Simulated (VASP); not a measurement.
Input of a VASP 6.6.1 run:

The input INCAR:

```
ALGO = Normal
EDIFF = 1E-7
ENCUT = 520
GGA = PE
ISIF = 2
ISMEAR = 0
LASPH = True
LCHARG = False
LREAL = False
LWAVE = False
NBANDS = 16
NELECT = 18.1
NELM = 80
PREC = Accurate
SIGMA = 0.1
```

The input KPOINTS:

```
k-points
0
Gamma
  2 2 2
```

File POSCAR:

```
InSb
1.0
    0.0000000000      3.0735130000      3.0735130000
    3.0735130000      0.0000000000      3.0735130000
    3.0735130000      3.0735130000      0.0000000000
In Sb
1 1
Direct
    0.0000000000      0.0000000000      0.0000000000
    0.5000000000      0.5000000000      0.5000000000
```

Potentials or basis: VASP PAW PBE potentials, release 64 (In_d, Sb).

Command:

```bash
$ cat potpaw_PBE.64/In_d/POTCAR potpaw_PBE.64/Sb/POTCAR > POTCAR
$ mpirun -np 1 vasp_std > vasp.out
```

**Question.** Predict the band gap on the k mesh.

**Answer.** None (metal or under the smearing width).

Caveat: the k mesh is coarse (spacing up to 0.89 Å⁻¹), so the values aren't converged; the cell is charged against a uniform background, so pressure and absolute levels hang on convention. Spin-orbit coupling is left out, which matters for the levels of Sb.

Time and hardware: the PBE single point behind this (2 atoms in its input) needed 10 s of wall time on one MPI rank of Intel Xeon 8259CL. The host was shared with other jobs.
